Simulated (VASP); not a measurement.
# Co2Pd (P-3m1) in VASP: settings compared

Aim: see how the results for Co2Pd move with the level of theory and the settings. Levels: PBEsol, LDA. Tasks: single point.

Everything below comes from runs of VASP 6.6.1. Logs are shortened: lines on timing, memory, paths and dates and some standing lists are left out, and cuts for length are marked.

## Step 1: The cell of the first run

Symmetry: P-3m1, No. 164, trigonal system. The conventional cell has a = 2.602 Å, b = 2.602 Å, c = 6.234 Å, α = 90.00°, β = 90.00°, γ = 120.00°. Within 3.4 Å of Pd (site symmetry -3m) lie 6 Pd at 2.60 Å and 6 Co at 2.65 Å. Within 3.2 Å of Co (site symmetry 3m) lie 9 Co at 2.40 to 2.60 Å and 3 Pd at 2.65 Å.

## Step 2: Single point, PBEsol, collinear spin, ferromagnetic start

Input file INCAR:

```
SYSTEM = Co2Pd
ALGO = Normal
EDIFF = 1E-6
ENCUT = 690
GGA = PS
GGA_COMPAT = .False.
ISIF = 2
ISMEAR = -1
ISPIN = 2
LASPH = .True.
LCHARG = .True.
LELF = .True.
LMAXMIX = 4
LORBIT = 11
LREAL = .False.
LVHAR = .True.
LWAVE = .False.
MAGMOM = 0 2 2
NBANDS = 37
NELM = 200
PREC = Accurate
SIGMA = 0.05
```

Input file KPOINTS:

```
k-points
0
Gamma
  12 12 4
  0 0 0
```

Input file POSCAR:

```
Co2Pd
1.0
    2.6022784451      0.0000000000      0.0000000000
   -1.3011392226      2.2536392412      0.0000000000
    0.0000000000      0.0000000000      6.2339369899
Pd Co
1 2
Direct
    0.0000000000      0.0000000000      0.0000000000
    0.6666666667      0.3333333333      0.3497780000
    0.3333333333      0.6666666667      0.6502220000
```

Potentials or basis: VASP PAW PBE potentials, release 64 (Pd_sv_GW, Co_sv).

Command:

```
cat potpaw_PBE.64/Pd_sv_GW/POTCAR potpaw_PBE.64/Co_sv/POTCAR > POTCAR
mpirun -np 1 vasp_std > vasp.out
```

OUTCAR:

```text
SYSTEM = Co2Pd
   EDIFF = 1E-6
   ENCUT = 690
   GGA = PS
   ISIF = 2
   ISMEAR = -1
   ISPIN = 2
   LASPH = .True.
   LORBIT = 11
   LREAL = .False.
   NELM = 200
   PREC = Accurate

 ion  position               nearest neighbor table
   1  0.000  0.000  0.000-
   2  0.667  0.333  0.350-   3 2.40   3 2.40   3 2.40
   3  0.333  0.667  0.650-   2 2.40   2 2.40   2 2.40

  LATTYP: Found a hexagonal cell.
 ALAT       =     2.6022784451
 C/A-ratio  =     2.3955687761

  Lattice vectors:

 A1 = (   2.6022784451,   0.0000000000,   0.0000000000)
 A2 = (  -1.3011392226,   2.2536392412,   0.0000000000)
 A3 = (   0.0000000000,   0.0000000000,   6.2339369899)

Analysis of symmetry for initial positions (statically):
=====================================================================
 Subroutine PRICEL returns:
 Original cell was already a primitive cell.

 Routine SETGRP: Setting up the symmetry group for a
 hexagonal supercell.

 Subroutine GETGRP returns: Found 12 space group operations
 (whereof 12 operations were pure point group operations)
 out of a pool of 24 trial point group operations.

The static configuration has the point symmetry D_3d.

Analysis of symmetry for dynamics (positions and initial velocities):
=====================================================================
 Subroutine PRICEL returns:
 Original cell was already a primitive cell.

 Routine SETGRP: Setting up the symmetry group for a
 hexagonal supercell.

 Subroutine GETGRP returns: Found 12 space group operations
 (whereof 12 operations were pure point group operations)
 out of a pool of 24 trial point group operations.

The dynamic configuration has the point symmetry D_3d.

Analysis of structural, dynamic, and magnetic symmetry:
=====================================================================
 Subroutine PRICEL returns:
 Original cell was already a primitive cell.

 Routine SETGRP: Setting up the symmetry group for a
 hexagonal supercell.

 Subroutine GETGRP returns: Found 12 space group operations
 (whereof 12 operations were pure point group operations)
 out of a pool of 24 trial point group operations.

The overall configuration has the point symmetry D_3d.

 Subroutine INISYM returns: Found 12 space group operations
 (whereof 12 operations are pure point group operations),
 and found     1 'primitive' translations

----------------------------------------------------------------------------------------

                                     Primitive cell

  volume of cell :      36.5595

  direct lattice vectors                    reciprocal lattice vectors
     2.602278445  0.000000000  0.000000000     0.384278632  0.221863371  0.000000000
    -1.301139223  2.253639241  0.000000000     0.000000000  0.443726743  0.000000000
     0.000000000  0.000000000  6.233936990     0.000000000  0.000000000  0.160412273

  length of vectors
     2.602278445  2.602278445  6.233936990     0.443726743  0.443726743  0.160412273

  position of ions in fractional coordinates (direct lattice)
     0.000000000  0.000000000  0.000000000
     0.666666667  0.333333333  0.349778000
     0.333333333  0.666666667  0.650222000

  ion indices of the primitive-cell ions
   primitive index   ion index
                 1           1
                 2           2
                 3           3

----------------------------------------------------------------------------------------

 KPOINTS: k-points

Automatic generation of k-mesh.
 Grid dimensions read from file:
 generate k-points for:   12   12    4

 Generating k-lattice:

  Cartesian coordinates                     Fractional coordinates (reciprocal lattice)
     0.032023219  0.018488614  0.000000000     0.083333333  0.000000000  0.000000000
     0.000000000  0.036977229  0.000000000     0.000000000  0.083333333  0.000000000
     0.000000000  0.000000000  0.040103068     0.000000000  0.000000000  0.250000000

  Length of vectors
     0.036977229  0.036977229  0.040103068

  Shift w.r.t. Gamma in fractional coordinates (k-lattice)
     0.000000000  0.000000000  0.000000000

 Subroutine IBZKPT returns following result:
 ===========================================

 Found     69 irreducible k-points:

 Following reciprocal coordinates:
            Coordinates               Weight
  0.000000  0.000000  0.000000      1.000000
  0.083333  0.000000  0.000000      6.000000
  0.166667  0.000000  0.000000      6.000000
  0.250000  0.000000  0.000000      6.000000
  0.333333  0.000000  0.000000      6.000000
  0.416667  0.000000  0.000000      6.000000
[... 16 lines left out ...]
  0.166667  0.000000  0.250000      6.000000
  0.000000  0.166667  0.250000      6.000000
 [... further k-points ...]
   k-points           NKPTS =     69   k-points in BZ     NKDIM =     69   number of bands    NBANDS=     37
   number of dos      NEDOS =    301   number of ions     NIONS =      3
   total plane-waves  NPLWV =  31104
   dimension x,y,z NGX =    24 NGY =   24 NGZ =   54
   dimension x,y,z NGXF=    48 NGYF=   48 NGZF=  108
   ions per type =               1   2
   NGX,Y,Z   is equivalent  to a cutoff of  15.33, 15.33, 14.40 a.u.
   NGXF,Y,Z  is equivalent  to a cutoff of  30.66, 30.66, 28.80 a.u.
 SYSTEM =  Co2Pd
   PREC   = accura    normal or accurate (medium, high low for compatibility)
   ISTART =      0    job   : 0-new  1-cont  2-samecut
   ICHARG =      2    charge: 1-file 2-atom 10-const
   ISPIN  =      2    spin polarized calculation?
   LNONCOLLINEAR =      F non collinear calculations
   LSORBIT =      F    spin-orbit coupling
   LASPH  =      T    aspherical Exc in radial PAW
   ENCUT  =  690.0 eV  50.71 Ry    7.12 a.u.   5.57  5.57 13.35*2*pi/ulx,y,z
   NELM   =    200;   NELMIN=  2; NELMDL= -5     # of ELM steps
   EDIFF  = 0.1E-05   stopping-criterion for ELM
   LREAL  =      F    real-space projection
[... 7 lines left out ...]
   TEBEG  =    0.0;   TEEND  =   0.0 temperature during run
   PSTRESS=    0.0 pullay stress
   NELECT =      52.0000    total number of electrons
   NUPDOWN=      -1.0000    fix difference up-down
   EMIN   =  10.00;   EMAX   =-10.00  energy-range for DOS
   EFERMI =   0.00;   METHOD = LEGACY
   ISMEAR =    -1;   SIGMA  =   0.05  broadening in eV -4-tet -1-fermi 0-gaus
   EFERMI_NEDOS =   21; number of points for ismear=-14 and -15
   IALGO  =     38    algorithm
   IMIX   =      4    mixing-type and parameters
     AMIX     =   0.40;   BMIX     =  1.00
     AMIX_MAG =   1.60;   BMIX_MAG =  1.00
  volume/ion in A,a.u.               =      12.19        82.24
  Fermi-wavevector in a.u.,A,eV,Ry     =   1.841093  3.479162 46.118633  3.389624
  Thomas-Fermi vector in A             =   2.893289
   LORBIT       =     11    0 simple, 1 ext, 2 COOP (PROOUT), +10 PAW based schemes
   GGA     = PS    functional components
   LHFCALC =     F    Hartree Fock is set to
   AEXX    =    0.0000 exact exchange contribution
   IVDW    =     0    specifies the selected vdW correction
   LEPSILON=     F    determine dielectric tensor
   LRPA    =     F    only Hartree local field effects (RPA)
 spin polarized calculation
  energy-cutoff  :      690.00
  volume of cell :       36.56
 maximum number of plane-waves:      1543
 NGX is ok and might be reduce to    24
   NGX = 11   NGY = 11   NGZ = 27

 number of electron      52.0000030 magnetization       3.7179394

 Free energy of the ion-electron system (eV)
  ---------------------------------------------------
  ext. energy  EPLUGINS =         0.00000000
  ---------------------------------------------------
  free energy    TOTEN  =       -19.89391943 eV

  energy without entropy =      -19.87402367  energy(sigma->0) =      -19.88397155

 E-fermi :  10.6710     XC(G=0): -13.9269

 val. band max:       10.6625811370   @ k =   0.0833   0.0833   0.0000
 cond. band min:      10.6777233534   @ k =  -0.0833   0.4167   0.2500
 fundamental gap:      0.0151422164
 Fermi energy:        10.6709900119

 spin component 1

 k-point     1 :       0.0000    0.0000    0.0000
  band No.  band energies     occupation
      1     -85.1928      1.00000
      2     -85.1503      1.00000
      3     -74.1243      1.00000
      4     -48.6618      1.00000
      5     -48.4974      1.00000
      6     -48.4974      1.00000
[... 29 lines left out ...]
     36      33.3744      0.00000
     37      33.4964      0.00000

 k-point     2 :       0.0833    0.0000    0.0000
  band No.  band energies     occupation
      1     -85.1909      1.00000
      2     -85.1496      1.00000
      3     -74.1192      1.00000
      4     -48.6590      1.00000
      5     -48.5128      1.00000
      6     -48.5008      1.00000
[... 29 lines left out ...]
     36      31.1512      0.00000
     37      32.0976      0.00000

 k-point     3 :       0.1667    0.0000    0.0000
  band No.  band energies     occupation
      1     -85.1854      1.00000
      2     -85.1478      1.00000
      3     -74.1051      1.00000
      4     -48.6516      1.00000
      5     -48.5469      1.00000
      6     -48.5099      1.00000
[... 29 lines left out ...]
     36      29.0200      0.00000
     37      31.1002      0.00000
[... 761 lines left out ...]
 k-point    23 :       0.1667    0.0000    0.2500
  band No.  band energies     occupation
      1     -85.1854      1.00000
      2     -85.1478      1.00000
      3     -74.1051      1.00000
      4     -48.6519      1.00000
      5     -48.5466      1.00000
      6     -48.5099      1.00000
[... 29 lines left out ...]
     36      29.5909      0.00000
     37      31.0958      0.00000

 k-point    24 :       0.0000    0.1667    0.2500
  band No.  band energies     occupation
      1     -85.1854      1.00000
      2     -85.1478      1.00000
      3     -74.1051      1.00000
      4     -48.6519      1.00000
      5     -48.5468      1.00000
      6     -48.5099      1.00000
[... 29 lines left out ...]
     36      29.9965      0.00000
     37      30.5943      0.00000

 [... further k-points ...]

 spin component 2

 k-point     1 :       0.0000    0.0000    0.0000
  band No.  band energies     occupation
      1     -83.0241      1.00000
      2     -82.9783      1.00000
      3     -73.9271      1.00000
      4     -46.5760      1.00000
      5     -46.3709      1.00000
      6     -46.3709      1.00000
[... 29 lines left out ...]
     36      33.6837      0.00000
     37      33.9741      0.00000

 k-point     2 :       0.0833    0.0000    0.0000
  band No.  band energies     occupation
      1     -83.0220      1.00000
      2     -82.9776      1.00000
      3     -73.9219      1.00000
      4     -46.5727      1.00000
      5     -46.3916      1.00000
      6     -46.3746      1.00000
[... 29 lines left out ...]
     36      31.5273      0.00000
     37      32.2271      0.00000

 k-point     3 :       0.1667    0.0000    0.0000
  band No.  band energies     occupation
      1     -83.0160      1.00000
      2     -82.9757      1.00000
      3     -73.9078      1.00000
      4     -46.5640      1.00000
      5     -46.4298      1.00000
      6     -46.3846      1.00000
[... 29 lines left out ...]
     36      29.3002      0.00000
     37      31.2285      0.00000
[... 761 lines left out ...]
 k-point    23 :       0.1667    0.0000    0.2500
  band No.  band energies     occupation
      1     -83.0160      1.00000
      2     -82.9757      1.00000
      3     -73.9078      1.00000
      4     -46.5644      1.00000
      5     -46.4293      1.00000
      6     -46.3845      1.00000
[... 29 lines left out ...]
     36      29.6967      0.00000
     37      31.1792      0.00000

 k-point    24 :       0.0000    0.1667    0.2500
  band No.  band energies     occupation
      1     -83.0160      1.00000
      2     -82.9757      1.00000
      3     -73.9078      1.00000
      4     -46.5644      1.00000
      5     -46.4296      1.00000
      6     -46.3846      1.00000
[... 29 lines left out ...]
     36      30.1691      0.00000
     37      30.7987      0.00000

 [... further k-points ...]

------------------------ aborting loop because EDIFF is reached ----------------------------------------

  FORCE on cell =-STRESS in cart. coord.  units (eV):
  Direction    XX          YY          ZZ          XY          YZ          ZX
  --------------------------------------------------------------------------------------
  -------------------------------------------------------------------------------------
  Total       -0.8825637     -0.8825637     -0.7167352      0.0000000     -0.0000000     -0.0000000
  in kB      -38.6772949    -38.6772949    -31.4100568      0.0000000     -0.0000000     -0.0000000
  external PRESSURE =     -36.2548822 kB  Pullay stress =       0.0000000 kB

 VOLUME and BASIS-vectors are now :
 -----------------------------------------------------------------------------
  energy-cutoff  :      690.00
  volume of cell :       36.56
      direct lattice vectors                 reciprocal lattice vectors
     2.602278445  0.000000000  0.000000000     0.384278632  0.221863371  0.000000000
    -1.301139223  2.253639241  0.000000000     0.000000000  0.443726743  0.000000000
     0.000000000  0.000000000  6.233936990     0.000000000  0.000000000  0.160412273

 POSITION                                       TOTAL-FORCE (eV/Angst)
 -----------------------------------------------------------------------------------
      0.00000      0.00000      0.00000        -0.000000      0.000000      0.000000
      1.30114      0.75121      2.18049        -0.000000      0.000000     -0.024018
     -0.00000      1.50243      4.05344         0.000000     -0.000000      0.024018
 -----------------------------------------------------------------------------------
    total drift:                                0.000000     -0.000000      0.000000

  FREE ENERGIE OF THE ION-ELECTRON SYSTEM (eV)
  ---------------------------------------------------
  free  energy   TOTEN  =       -19.8939194302 eV

  energy  without entropy=      -19.8740236703  energy(sigma->0) =      -19.88397155

 total charge

# of ion       s       p       d       f       tot
--------------------------------------------------
    1        2.193   6.146   7.375   0.017  15.732
    2        2.234   6.102   6.680   0.000  15.016
    3        2.234   6.102   6.680   0.000  15.016
--------------------------------------------------
tot          6.660  18.350  20.735   0.017  45.763

 magnetization (x)

# of ion       s       p       d       f       tot
--------------------------------------------------
    1       -0.004  -0.011   0.241  -0.000   0.226
    2       -0.002  -0.007   1.807   0.000   1.798
    3       -0.002  -0.007   1.807   0.000   1.798
--------------------------------------------------
tot         -0.008  -0.025   3.855  -0.000   3.821
```

Wall time 4.1 min (1 thread of Intel Xeon Platinum 8488C (Sapphire Rapids), shared host); peak memory 0.37 GiB.

Results:

* Free energy: -19.8939 eV
* Pressure: -3.6 GPa
* Largest force: 0.024 eV/Å
* Net moment: 3.72 μB per cell
* Site moments: Pd +0.23; Co +1.80 μB
* Valence electrons inside the program's atomic spheres: Pd 15.73; Co 15.02

Forces in eV/Å, atoms in the order of the input:
```
Pd   0.000  0.000  0.000
Co   0.000  0.000 -0.024
Co   0.000  0.000  0.024
```

Caveat: the cell stands under tension; the PAW data sets were made with another functional, which shifts forces and pressure a little.

## Step 3: Single point, LDA, collinear spin, ferromagnetic start

This run uses another cell than the first one, of 11.93 Å³/atom.

Input file INCAR:

```
SYSTEM = Co2Pd
PREC     = Accurate       ! precision mode
ENCUT    = 520            ! plane-wave cutoff, eV
EDIFF    = 1E-6           ! SCF threshold, eV
ISMEAR   = -1             ! smearing method
SIGMA    = 0.05           ! smearing width, eV
LREAL    = .FALSE.        ! projectors in reciprocal space
LASPH    = .TRUE.         ! aspherical terms in the spheres
NELM     = 150            ! most SCF steps
ALGO     = Fast           ! electronic algorithm
ISIF     = 2              ! what is computed and relaxed
LWAVE    = .FALSE.        ! write WAVECAR
LCHARG   = .FALSE.        ! write CHGCAR
ISPIN    = 2              ! spin polarisation
MAGMOM   = 0 2 2          ! initial moments
LORBIT   = 11             ! projections on sites
LMAXMIX  = 4              ! l up to which the mixer works
GGA      = CA             ! functional
NBANDS   = 25             ! bands
```

Input file KPOINTS:

```
regular mesh
0
G
  12 12 4
  0 0 0
```

Input file POSCAR:

```
Co2Pd
1.0
    2.5840800983      0.0000000000      0.0000000000
   -1.2920400492      2.2378790106      0.0000000000
    0.0000000000      0.0000000000      6.1903415986
Pd Co
1 2
Direct
    0.0000000000      0.0000000000      0.0000000000
    0.6666666667      0.3333333333      0.3497780000
    0.3333333333      0.6666666667      0.6502220000
```

Potentials or basis: VASP PAW LDA potentials, release 64 (Pd, Co).

Command:

```
cat potpaw_LDA.64/Pd/POTCAR potpaw_LDA.64/Co/POTCAR > POTCAR
mpirun -np 1 vasp_std > vasp.out
```

Wall time 56 s (1 thread of Intel Xeon 6975P-C (Granite Rapids), shared host); peak memory 0.2 GiB.

Results (log left out):

```yaml
Free_energy: -22.4265 eV
Pressure: -6.2 GPa
Largest_force: 0.081 eV/Å
Net_moment: 3.58 μB per cell
Site_moments: Pd +0.19; Co +1.69 μB
Valence_electrons_inside_the_program's_atomic_spheres: Pd 9.77; Co 8.21
```

Forces on the atoms (eV/Å):
```
Pd   0.000  0.000  0.000
Co   0.000  0.000  0.081
Co   0.000  0.000 -0.081
```

Stress tensor (GPa, compression positive):
```
-6.35  0.00  0.00
 0.00 -6.35  0.00
 0.00  0.00 -5.76
```

Levels at points of the mesh, in eV from the Fermi level:
Spin up:
```
           k point  band 14  band 15  band 16  band 17  band 18  band 19
(0.00, 0.00, 0.00)    -1.50    -1.07    -1.07    -0.95    -0.95    11.17
(0.50, 0.00, 0.00)    -0.38     0.08     1.89     2.17     2.70     6.90
(0.00, 0.00, 0.50)    -1.57    -1.57    -0.50    -0.50     0.30     6.85
(0.50, 0.00, 0.50)    -0.58    -0.09     0.07     2.61     3.08     6.60
```
Spin down:
```tsv
k point	band 10	band 11	band 12	band 13	band 14	band 15
(0.00, 0.00, 0.00)	-1.04	-1.04	-0.60	-0.48	-0.48	0.20
(0.50, 0.00, 0.00)	-0.86	0.20	0.91	0.91	1.02	1.17
(0.00, 0.00, 0.50)	-1.01	-1.01	-0.80	-0.80	0.12	0.12
(0.50, 0.00, 0.50)	-0.46	0.15	0.22	0.58	0.81	0.91
```

Caveat: the cell stands under tension.

(Continued in part 2 of 2.)
